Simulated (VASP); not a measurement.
# HfSi under strain, part 2 of 5

Aim: follow the pressure of HfSi through compression, expansion and shear. All runs use PBEsol. Left out of this account: at least 1 further run (self-consistent run: a reference on another mesh). The start is a cell from a database of measured crystal structures.

VASP 6.6.1; PBEsol; plane waves and PAW (Hf_pv, Si).

Still holding for the runs below: Spin-orbit coupling is off here; it can split and shift levels that hold much weight on Hf by tenths of an eV or more.

So far, pressure (GPa): step 2 (bands, cell as listed) -2.56.

## Step 3: Bands, volume times 1.04

The cell is expanded evenly, with fractional positions held.

File INCAR:

```
SYSTEM = HfSi
PREC = Accurate
ENCUT = 400
EDIFF = 1E-06
NELM = 100
ISMEAR = -1
SIGMA = 0.05
LREAL = .FALSE.
ALGO = Normal
GGA = PS
NBANDS = 48
LASPH = .TRUE.
LORBIT = 11
LWAVE = .FALSE.
LCHARG = .FALSE.
KPAR = 8
```

File POSCAR:

```
HfSi
1.0
    6.9796551329      0.0000000000      0.0000000000
    0.0000000000      3.8216372712      0.0000000000
    0.0000000000      0.0000000000      5.2917315662
Hf Si
4 4
Direct
    0.1780000000      0.2500000000      0.1240000000
    0.3220000000      0.7500000000      0.6240000000
    0.6780000000      0.2500000000      0.3760000000
    0.8220000000      0.7500000000      0.8760000000
    0.0400000000      0.2500000000      0.6300000000
    0.4600000000      0.7500000000      0.1300000000
    0.5400000000      0.2500000000      0.8700000000
    0.9600000000      0.7500000000      0.3700000000
```

File KPOINTS:

```
Automatic mesh
0
Gamma
5 8 6
0 0 0
```

File KPOINTS_OPT:

```
Line mode
12
Line-mode
Reciprocal
  0.00000000   0.00000000   0.00000000 GAMMA
  0.00000000   0.50000000   0.00000000 X

  0.00000000   0.50000000   0.00000000 X
  0.00000000   0.50000000   0.50000000 S

  0.00000000   0.50000000   0.50000000 S
  0.00000000   0.00000000   0.50000000 Y

  0.00000000   0.00000000   0.50000000 Y
  0.00000000   0.00000000   0.00000000 GAMMA

  0.00000000   0.00000000   0.00000000 GAMMA
  0.50000000   0.00000000   0.00000000 Z

  0.50000000   0.00000000   0.00000000 Z
  0.50000000   0.50000000   0.00000000 U

  0.50000000   0.50000000   0.00000000 U
  0.50000000   0.50000000   0.50000000 R

  0.50000000   0.50000000   0.50000000 R
  0.50000000   0.00000000   0.50000000 T

  0.50000000   0.00000000   0.50000000 T
  0.50000000   0.00000000   0.00000000 Z

  0.00000000   0.00000000   0.50000000 Y
  0.50000000   0.00000000   0.50000000 T

  0.50000000   0.50000000   0.00000000 U
  0.00000000   0.50000000   0.00000000 X

  0.00000000   0.50000000   0.50000000 S
  0.50000000   0.50000000   0.50000000 R
```

PAW data sets: Hf_pv and Si (PBE family, release 64).

On the command line:

```sh
$ mpirun -np 8 vasp_std
```

The log of the run:

```text
[banner, memory and clock lines left out]
running    8 mpi-ranks, on    1 nodes
 distrk:  each k-point on    1 cores,    8 groups
 distr:  one band on    1 cores,    1 groups

 POSCAR found type information on POSCAR HfSi
 POSCAR found :  2 types and       8 ions
 [... a notice as in an earlier step ...]

 [... a notice as in an earlier step ...]

 LDA part: xc-table for (Slater+PW92), standard interpolation
 POSCAR, INCAR and KPOINTS ok, starting setup
 FFT: planning ... GRIDC
 FFT: planning ... GRID_SOFT
 FFT: planning ... GRID
 WAVECAR not read
 entering main loop
       N       E                     dE             d eps       ncg     rms          rms(c)
DAV:   1     0.178418873186E+03    0.17842E+03   -0.23658E+04  5768   0.884E+02
DAV:   2    -0.637953280625E+02   -0.24221E+03   -0.22970E+03  6792   0.245E+02
DAV:   3    -0.751635728135E+02   -0.11368E+02   -0.11200E+02  7456   0.386E+01
DAV:   4    -0.753110380090E+02   -0.14747E+00   -0.14715E+00  7136   0.505E+00
DAV:   5    -0.753129324807E+02   -0.18945E-02   -0.18941E-02  7112   0.540E-01    0.861E+01
DAV:   6    -0.722306263990E+02    0.30823E+01   -0.61750E+00  6864   0.759E+00    0.538E+01
DAV:   7    -0.720327285441E+02    0.19790E+00   -0.32118E+00  7184   0.599E+00    0.746E+00
DAV:   8    -0.719100640023E+02    0.12266E+00   -0.41577E-01  6456   0.215E+00    0.161E+00
DAV:   9    -0.719085327499E+02    0.15313E-02   -0.49232E-02  7304   0.788E-01    0.471E-01
DAV:  10    -0.719083346228E+02    0.19813E-03   -0.13031E-03  6816   0.125E-01    0.146E-01
DAV:  11    -0.719083335944E+02    0.10284E-05   -0.90249E-05  7272   0.322E-02    0.390E-02
DAV:  12    -0.719083324056E+02    0.11888E-05   -0.64175E-06  6512   0.812E-03    0.988E-03
DAV:  13    -0.719083320132E+02    0.39243E-06   -0.77667E-07  4144   0.356E-03
   1 F= -.71908332E+02 E0= -.71899586E+02  d E =-.174912E-01
 Start KPOINTS_OPT (optional k-point list driver)
k-point batch [1-60\144]
       N       E                     dE             ncg
DAV:   1    -0.129933630500E+05   -0.61394E+05     5816
DAV:   2    -0.276453314331E+05   -0.14652E+05     6824
DAV:   3    -0.283651548667E+05   -0.71982E+03     7408
DAV:   4    -0.283758715488E+05   -0.10717E+02     7192
DAV:   5    -0.283760343929E+05   -0.16284E+00     7104
DAV:   6    -0.283760381110E+05   -0.37180E-02     7376
DAV:   7    -0.283760381893E+05   -0.78297E-04     7168
DAV:   8    -0.283760381911E+05   -0.18105E-05     5568
DAV:   9    -0.283760381912E+05   -0.16161E-06     4592
[...]
k-point batch [121-144\144]
       N       E                     dE             ncg
DAV:   1     0.285009403092E+05   -0.42247E+05     2320
DAV:   2     0.223859025413E+05   -0.61150E+04     2784
DAV:   3     0.220927727038E+05   -0.29313E+03     3048
DAV:   4     0.220889938014E+05   -0.37789E+01     2928
DAV:   5     0.220889481565E+05   -0.45645E-01     2808
DAV:   6     0.220889472750E+05   -0.88154E-03     3000
DAV:   7     0.220889472563E+05   -0.18679E-04     2776
DAV:   8     0.220889472559E+05   -0.44296E-06     2288
```

The job ended after 56 s (8 MPI ranks of Intel Xeon Platinum 8488C (Sapphire Rapids), shared host; peak memory 3.8 GiB; 7 min of CPU time).

From OUTCAR (step 3):

```text
  LATTYP: Found a simple orthorhombic cell.
 ALAT       =     3.8216372712
 B/A-ratio  =     1.3846765642
 C/A-ratio  =     1.8263520679

 Found     60 irreducible k-points:

   ENCUT  =  400.0 eV  29.40 Ry    5.42 a.u.  11.38  6.23  8.63*2*pi/ulx,y,z

   NELECT =      56.0000    total number of electrons

 E-fermi :   7.0828

 k-point     1 :       0.0000    0.0000    0.0000
  band No.  band energies     occupation
    ...
     24       4.7042      2.00000
     25       6.3450      2.00000
     26       6.7419      1.99781
     27       6.8039      1.99247
     28       6.8938      1.95538
     29       7.2859      0.03384
     30       7.7660      0.00000
     31       7.9906      0.00000
     32       8.1136      0.00000
     33       8.4310      0.00000
    ...

 k-point     2 :       0.2000    0.0000    0.0000
  band No.  band energies     occupation
    ...
     24       4.6261      2.00000
     25       6.3841      2.00000
     26       6.4285      2.00000
     27       6.4717      1.99999
     28       7.1081      0.75153
     29       7.3664      0.00685
     30       7.4277      0.00202
     31       7.8707      0.00000
     32       8.1518      0.00000
     33       8.6772      0.00000
    ...

  Total       -7.5444649     -6.2378827     -7.4930571      0.0000000      0.0000000      0.0000000
  in kB      -85.6362800    -70.8054284    -85.0527558      0.0000000      0.0000000      0.0000000
  external PRESSURE =     -80.4981547 kB  Pullay stress =       0.0000000 kB

  energy-cutoff  :      400.00
  volume of cell :      141.15
      direct lattice vectors                 reciprocal lattice vectors
     6.979655133  0.000000000  0.000000000     0.143273554  0.000000000  0.000000000
     0.000000000  3.821637271  0.000000000     0.000000000  0.261667953  0.000000000
     0.000000000  0.000000000  5.291731566     0.000000000  0.000000000  0.188974060

 POSITION                                       TOTAL-FORCE (eV/Angst)
 -----------------------------------------------------------------------------------
      1.24238      0.95541      0.65617        -0.245089      0.000000     -0.012995
      2.24745      2.86623      3.30204         0.245089      0.000000     -0.012995
      4.73221      0.95541      1.98969        -0.245089      0.000000      0.012995
      5.73728      2.86623      4.63556         0.245089     -0.000000      0.012995
      0.27919      0.95541      3.33379         0.218487     -0.000000      0.743789
      3.21064      2.86623      0.68793        -0.218487     -0.000000      0.743789
      3.76901      0.95541      4.60381         0.218487     -0.000000     -0.743789
      6.70047      2.86623      1.95794        -0.218487     -0.000000     -0.743789
 -----------------------------------------------------------------------------------
    total drift:                               -0.000000      0.000000      0.000000

  FREE ENERGIE OF THE ION-ELECTRON SYSTEM (eV)
  ---------------------------------------------------
  free  energy   TOTEN  =       -71.9083320132 eV

  energy  without entropy=      -71.8908408331  energy(sigma->0) =      -71.89958642

 total charge
# of ion       s       p       d       tot
------------------------------------------
    1        0.280   6.396   1.666   8.342
    2        0.280   6.396   1.666   8.342
    3        0.280   6.396   1.666   8.342
    4        0.280   6.396   1.666   8.342
    5        0.740   0.951   0.000   1.691
    6        0.740   0.951   0.000   1.691
    7        0.740   0.951   0.000   1.691
    8        0.740   0.951   0.000   1.691
--------------------------------------------------
tot          4.077  29.390   6.665  40.132

[... 5 parts as in an earlier step ...]

[... 6 further parts left out ...]
```

Numbers from this step:

```
SCF cycles              : 13
free energy (TOTEN)     : -71.9083 eV
energy at zero smearing : -71.8996 eV
Fermi energy            : 7.083 eV
pressure                : -8.050 GPa
```

The electronic bands at the labelled points (eV, zero at the Fermi level; # counts the bands kept in this run):

```csv
point,#13,#14,#15,#16,#17,#18,#19,#20
Γ,-0.74,-0.34,-0.28,-0.19,0.20,0.68,0.91,1.03
0.45 of the way,-1.27,-1.27,-0.92,-0.90,0.55,1.53,1.72,1.80
X,-1.92,-1.92,-1.57,-1.57,1.87,1.87,2.46,2.46
0.45 of the way,-1.45,-1.45,-1.18,-1.18,1.07,1.07,1.93,1.93
S,-0.74,-0.74,-0.47,-0.47,0.03,0.03,0.84,0.84
0.45 of the way,-1.51,-1.51,-0.03,-0.03,0.60,0.60,1.39,1.39
Y,-1.27,-1.27,-0.10,-0.10,0.75,0.75,0.85,0.85
0.55 of the way,-0.73,-0.30,-0.19,-0.18,-0.17,0.49,0.51,1.36
Γ,-0.74,-0.34,-0.28,-0.19,0.20,0.68,0.91,1.03
0.45 of the way,-0.76,-0.69,-0.59,-0.02,0.21,0.44,0.74,1.03
Z,-0.72,-0.72,-0.68,-0.68,0.06,0.06,0.99,0.99
0.45 of the way,-1.59,-1.59,-0.85,-0.85,1.16,1.16,1.80,1.80
U,-1.82,-1.82,-1.82,-1.82,2.73,2.73,2.73,2.73
0.55 of the way,-1.64,-1.64,-1.64,-1.64,2.17,2.17,2.17,2.17
R,-1.55,-1.55,-1.55,-1.55,1.85,1.85,1.85,1.85
0.55 of the way,-1.41,-1.41,-0.63,-0.63,0.86,0.86,0.97,0.97
T,-1.30,-1.30,-0.58,-0.58,0.47,0.47,1.21,1.21
0.45 of the way,-1.07,-1.07,-0.54,-0.54,0.57,0.57,0.79,0.79
Z,-0.72,-0.72,-0.68,-0.68,0.06,0.06,0.99,0.99
jump to Y,-1.27,-1.27,-0.10,-0.10,0.75,0.75,0.85,0.85
0.45 of the way,-1.35,-1.35,-0.34,-0.34,0.57,0.57,1.04,1.04
T,-1.30,-1.30,-0.58,-0.58,0.47,0.47,1.21,1.21
jump to U,-1.82,-1.82,-1.82,-1.82,2.73,2.73,2.73,2.73
0.55 of the way,-1.87,-1.87,-1.67,-1.67,2.19,2.19,2.52,2.52
X,-1.92,-1.92,-1.57,-1.57,1.87,1.87,2.46,2.46
jump to S,-0.74,-0.74,-0.47,-0.47,0.03,0.03,0.84,0.84
```

Of the projections kept (Hf, Si), the largest for each band there, as a share of the weight inside these atoms' spheres; weight between the spheres isn't counted:

```csv
point,#13,#14,#15,#16,#17,#18,#19,#20
Γ,Hf 0.93,Hf 0.77,Hf 0.96,Hf 1.00,Hf 0.70,Hf 0.91,Hf 0.97,Hf 0.91
X,Hf 0.88,Hf 0.88,Hf 0.91,Hf 0.91,Hf 0.98,Hf 0.98,Hf 0.78,Hf 0.78
S,Hf 0.86,Hf 0.86,Hf 0.91,Hf 0.91,Hf 0.95,Hf 0.95,Hf 0.83,Hf 0.83
Y,Hf 0.74,Hf 0.74,Hf 0.83,Hf 0.83,Hf 0.63,Hf 0.63,Hf 0.97,Hf 0.97
Γ,Hf 0.93,Hf 0.77,Hf 0.96,Hf 1.00,Hf 0.70,Hf 0.91,Hf 0.97,Hf 0.91
Z,Hf 0.87,Hf 0.87,Hf 0.86,Hf 0.86,Hf 0.72,Hf 0.72,Hf 0.95,Hf 0.95
```

Force by atom:

```csv
atom,x (eV/Å),y (eV/Å),z (eV/Å),size
Hf1,-0.245,0.000,-0.013,0.245
Hf2,0.245,0.000,-0.013,0.245
Hf3,-0.245,0.000,0.013,0.245
Hf4,0.245,0.000,0.013,0.245
Si5,0.218,0.000,0.744,0.775
Si6,-0.218,0.000,0.744,0.775
Si7,0.218,0.000,-0.744,0.775
Si8,-0.218,0.000,-0.744,0.775
```

 The pressure is -8.05 GPa.

For the pressure, step 2 gave -2.56 GPa; this run, with cell volume +4.0 %, gives -8.05 GPa.

[end of part 2 of 5]

[Lines on the potential files, build, host, timing and source positions are cut from VASP's logs without a mark.]

[Logs are printed without paths, hosts, clocks, repeated set-up lines and the standing remarks that a program may print on its own settings, such as how far it seeks lower states.]

[Hosts, paths, dates, database ids (printed as entryN), source tags and the programs' standing remarks are cut or masked in the printed files.]

[A measured line is paired with the nearest computed mode of its activity, which favours agreement.]

[In band tables of VASP the shares of atoms and orbitals are scaled to a sum of 1 inside the atoms' spheres.]
